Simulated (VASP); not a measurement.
# TiHg (P4/mmm) in VASP: notebook, part 2 of 2

VASP 6.6.1. The steps go on from the part before.

### 3 Single point, PBEsol (strain -0.025 along x and y, +0.025 along z)

Input file INCAR:

```
ALGO     = Fast           # electronic algorithm
EDIFF    = 1E-6           # SCF threshold, eV
ENCUT    = 520            # plane-wave cutoff, eV
GGA      = PS             # functional
ISIF     = 2              # what is computed and relaxed
ISMEAR   = 0              # smearing method
LASPH    = True           # aspherical terms in the spheres
LCHARG   = False          # write CHGCAR
LREAL    = False          # projectors in reciprocal space
LWAVE    = False          # write WAVECAR
NBANDS   = 19             # bands
NELM     = 60             # most SCF steps
PREC     = Accurate       # precision mode
SIGMA    = 0.15           # smearing width, eV
```

Input file KPOINTS:

```
k-points
0
Gamma
  16 16 12
```

Input file POSCAR:

```
TiHg
1.0
    2.9337750000      0.0000000000      0.0000000000
    0.0000000000      2.9337750000      0.0000000000
    0.0000000000      0.0000000000      4.1420250000
Ti Hg
1 1
Direct
    0.5000000000      0.5000000000      0.5000000000
    0.0000000000      0.0000000000      0.0000000000
```

Potentials or basis: VASP PAW PBE potentials, release 64 (Ti_sv, Hg).

Launch:

```bash
> cat potpaw_PBE.64/Ti_sv/POTCAR potpaw_PBE.64/Hg/POTCAR > POTCAR
> mpirun -np 1 vasp_std > vasp.out
```

Run time: 6.1 min. Hardware: 1 thread of Oxide Virtual Turin-like, shared host; peak memory 0.3 GiB.

It converged, with:

```yaml
Free_energy: -9.1682 eV
Pressure: 0.5 GPa
Band_gap_on_the_k_mesh: zero (bands 12 and 13 overlap by 1.21 eV)
```

Stress tensor (GPa, compression positive):
```
 1.18  0.00  0.00
 0.00  1.18  0.00
 0.00  0.00 -0.77
```

Levels at points of the mesh, in eV from the Fermi level:
| k point | band 8 | band 9 | band 10 | band 11 | band 12 | band 13 | band 14 | band 15 | band 16 | band 17 |
| --- | --- | --- | --- | --- | --- | --- | --- | --- | --- | --- |
| (0.00, 0.00, 0.00) | -7.02 | -7.02 | -6.47 | -0.56 | -0.49 | 0.64 | 2.08 | 2.08 | 2.72 | 7.05 |
| (0.50, 0.00, 0.00) | -7.25 | -6.82 | -3.84 | -3.25 | -1.29 | -0.46 | 1.33 | 1.91 | 3.84 | 7.56 |
| (0.50, 0.50, 0.00) | -7.48 | -5.69 | -1.95 | 0.47 | 0.47 | 1.16 | 1.16 | 1.56 | 3.49 | 4.42 |
| (0.00, 0.00, 0.50) | -6.96 | -6.70 | -6.46 | -4.87 | -0.80 | 0.49 | 1.40 | 1.40 | 2.67 | 12.60 |
| (0.50, 0.00, 0.50) | -7.03 | -6.93 | -3.46 | -1.91 | -0.76 | -0.35 | 1.72 | 1.99 | 2.12 | 3.60 |
| (0.50, 0.50, 0.50) | -6.78 | -5.69 | -2.17 | -1.68 | -1.68 | 1.58 | 1.70 | 3.50 | 5.69 | 5.69 |

Caveat: the cell differs from its parent crystal (strain -0.025 along x and y, +0.025 along z); the PAW data sets were made with another functional, which shifts forces and pressure a little; spin-orbit coupling is left out, which moves the levels of the heavy elements.

### 4 Single point, PBEsol (strain -0.025 along x and y, +0.050 along z)

Input file INCAR:

```
SYSTEM = TiHg
ALGO = Fast ; EDIFF = 1E-6
ENCUT = 520 ; GGA = PS
ISIF = 2 ; ISMEAR = 0
LASPH = .TRUE. ; LCHARG = .TRUE.
LELF = .TRUE. ; LREAL = .FALSE.
LVHAR = .TRUE. ; LWAVE = .FALSE.
NBANDS = 19 ; NELM = 80
PREC = Accurate ; SIGMA = 0.15
```

Input file KPOINTS:

```
k-points
0
G
  16 16 12
  0 0 0
```

POSCAR, as its differences from that of step 3:

```diff
@@ -4,3 +4,3 @@
     0.0000000000      2.9337750000      0.0000000000
-    0.0000000000      0.0000000000      4.1420250000
+    0.0000000000      0.0000000000      4.2430500000
 Ti Hg
```

Launch:

```bash
> cat potpaw_PBE.64/Ti_sv/POTCAR potpaw_PBE.64/Hg/POTCAR > POTCAR
> mpirun -np 1 vasp_std > vasp.out
```

Wall time 5.8 min (1 thread of Oxide Virtual Turin-like, shared host); peak memory 0.3 GiB.

The run converged. Its results:

| Quantity | Value |
| --- | --- |
| Free energy | -9.1538 eV |
| Pressure | -2.4 GPa |
| Band gap on the k mesh | zero (bands 12 and 13 overlap by 1.18 eV) |

Stress tensor (GPa, compression positive):
```
-1.21  0.00  0.00
 0.00 -1.21  0.00
 0.00  0.00 -4.68
```

Levels at points of the mesh, in eV from the Fermi level:
```csv
k point,band 8,band 9,band 10,band 11,band 12,band 13,band 14,band 15,band 16,band 17
"(0.00, 0.00, 0.00)",-6.92,-6.92,-6.39,-0.60,-0.58,0.37,2.03,2.03,2.70,6.51
"(0.50, 0.00, 0.00)",-7.16,-6.74,-3.71,-3.15,-1.31,-0.44,1.35,1.91,3.77,7.10
"(0.50, 0.50, 0.00)",-7.35,-5.62,-1.86,0.59,0.59,1.06,1.06,1.54,3.47,4.24
"(0.00, 0.00, 0.50)",-6.87,-6.71,-6.38,-4.83,-0.78,0.37,1.45,1.45,2.66,12.49
"(0.50, 0.00, 0.50)",-6.99,-6.83,-3.37,-1.88,-0.72,-0.40,1.68,1.89,2.09,3.38
"(0.50, 0.50, 0.50)",-6.73,-5.62,-2.10,-1.56,-1.56,1.51,1.75,3.47,5.48,5.48
```

Caveat: the cell differs from its parent crystal (strain -0.025 along x and y, +0.050 along z); the PAW data sets were made with another functional, which shifts forces and pressure a little; spin-orbit coupling is left out, which moves the levels of the heavy elements.

### 5 Single point, PBEsol (strain +0.025 along x and y, -0.050 along z)

Input file INCAR:

```
ALGO = Fast ; EDIFF = 1E-6
ENCUT = 520 ; GGA = PS
ISIF = 2 ; ISMEAR = 0
LASPH = True ; LCHARG = True
LELF = True ; LREAL = False
LVHAR = True ; LWAVE = False
NBANDS = 19 ; NELM = 60
PREC = Accurate ; SIGMA = 0.15
```

Input file KPOINTS:

```
k-points
0
Gamma
  16 16 12
```

Input file POSCAR:

```
TiHg
1.0
    3.0842250000      0.0000000000      0.0000000000
    0.0000000000      3.0842250000      0.0000000000
    0.0000000000      0.0000000000      3.8389500000
Ti Hg
1 1
Direct
    0.5000000000      0.5000000000      0.5000000000
    0.0000000000      0.0000000000      0.0000000000
```

Launch:

```bash
> cat potpaw_PBE.64/Ti_sv/POTCAR potpaw_PBE.64/Hg/POTCAR > POTCAR
> mpirun -np 1 vasp_std > vasp.out
```

It took 6.3 min on 1 thread of Oxide Virtual Turin-like, shared host; peak memory 0.3 GiB.

Results (log left out):

* Free energy: -9.1466 eV
* Pressure: -1.8 GPa
* Band gap on the k mesh: zero (bands 12 and 13 overlap by 1.07 eV)

Stress tensor (GPa, compression positive):
```
-2.70  0.00  0.00
 0.00 -2.70  0.00
 0.00  0.00  0.09
```

Levels at points of the mesh, in eV from the Fermi level:
```tsv
k point	band 9	band 10	band 11	band 12	band 13	band 14	band 15	band 16
(0.00, 0.00, 0.00)	-7.05	-6.65	-0.34	-0.09	1.90	1.90	2.20	2.30
(0.50, 0.00, 0.00)	-6.88	-3.92	-3.87	-0.75	-0.43	0.97	1.64	3.35
(0.50, 0.50, 0.00)	-5.97	-2.53	-0.09	-0.09	1.17	1.31	1.31	2.93
(0.00, 0.00, 0.50)	-6.62	-6.11	-4.58	-0.70	0.97	0.97	1.18	2.19
(0.50, 0.00, 0.50)	-6.72	-3.82	-1.61	-0.87	-0.12	1.62	1.88	2.03
(0.50, 0.50, 0.50)	-5.96	-2.08	-1.85	-1.85	0.79	1.78	2.94	6.06
```

Caveat: the cell differs from its parent crystal (strain +0.025 along x and y, -0.050 along z); the PAW data sets were made with another functional, which shifts forces and pressure a little; spin-orbit coupling is left out, which moves the levels of the heavy elements.

### 6 Single point, PBEsol (strain +0.000 along x and y, +0.025 along z)

Input file INCAR:

```
  PREC = Accurate
  ENCUT = 520
  EDIFF = 1E-6
  ISMEAR = 0
  SIGMA = 0.15
  LREAL = F
  LASPH = T
  NELM = 100
  ALGO = Fast
  ISIF = 2
  LWAVE = F
  LCHARG = F
  GGA = PS
  NBANDS = 19
```

Input file KPOINTS:

```
regular mesh
0
Gamma
  16 16 12
```

Input file POSCAR:

```
TiHg
1.0
    3.0090000000      0.0000000000      0.0000000000
    0.0000000000      3.0090000000      0.0000000000
    0.0000000000      0.0000000000      4.1420250000
Ti Hg
1 1
Direct
    0.5000000000      0.5000000000      0.5000000000
    0.0000000000      0.0000000000      0.0000000000
```

Potentials or basis: VASP PAW PBE potentials, release 64 (Ti_sv, Hg).

Launch:

```bash
> cat potpaw_PBE.64/Ti_sv/POTCAR potpaw_PBE.64/Hg/POTCAR > POTCAR
> mpirun -np 1 vasp_std > vasp.out
```

Wall time 5.3 min (1 thread of Oxide Virtual Turin-like, shared host); peak memory 0.31 GiB.

It converged, with:

* Free energy: -9.1462 eV
* Pressure: -5.1 GPa
* Band gap on the k mesh: zero (bands 12 and 13 overlap by 1.05 eV)

Stress tensor (GPa, compression positive):
```
-4.87  0.00  0.00
 0.00 -4.87  0.00
 0.00  0.00 -5.50
```

Levels at points of the mesh, in eV from the Fermi level:
```csv
k point,band 9,band 10,band 11,band 12,band 13,band 14,band 15,band 16
"(0.00, 0.00, 0.00)",-6.91,-6.43,-0.47,-0.40,0.91,1.91,1.91,2.48
"(0.50, 0.00, 0.00)",-6.73,-3.68,-3.42,-1.09,-0.40,1.21,1.75,3.54
"(0.50, 0.50, 0.00)",-5.74,-2.04,0.37,0.37,1.10,1.10,1.38,3.18
"(0.00, 0.00, 0.50)",-6.47,-6.42,-4.66,-0.71,0.61,1.26,1.26,2.43
"(0.50, 0.00, 0.50)",-6.84,-3.54,-1.73,-0.76,-0.31,1.61,1.86,1.94
"(0.50, 0.50, 0.50)",-5.73,-1.99,-1.59,-1.59,1.25,1.53,3.18,5.54
```

Caveat: the cell differs from its parent crystal (strain +0.000 along x and y, +0.025 along z); the cell stands under tension; the PAW data sets were made with another functional, which shifts forces and pressure a little; spin-orbit coupling is left out, which moves the levels of the heavy elements.

### 7 The runs side by side

| cell | gap on the mesh (eV) | pressure (GPa) |
| --- | --- | --- |
| a = 3.009, b = 3.009, c = 3.940 Å, 2 atoms | none | 0.7 |
| a = 2.934, b = 2.934, c = 4.142 Å, 2 atoms | none | 0.5 |
| a = 2.934, b = 2.934, c = 4.243 Å, 2 atoms | none | -2.4 |
| a = 3.084, b = 3.084, c = 3.839 Å, 2 atoms | none | -1.8 |
| a = 3.009, b = 3.009, c = 4.142 Å, 2 atoms | none | -5.1 |

Alike in all rows: task single point; level PBEsol; potentials or basis VASP PAW PBE potentials, release 64 (Ti_sv, Hg); no spin polarisation; k mesh 16 × 16 × 12; cutoff (eV) 520; smearing gaussian 0.15 eV.

Caveats: the PAW data sets were made with another functional, which shifts forces and pressure a little; spin-orbit coupling is left out, which moves the levels of the heavy elements; the cell stands under tension (at least some runs).

Total energies depend on the potentials used, so only differences within one code and one set of settings carry meaning.
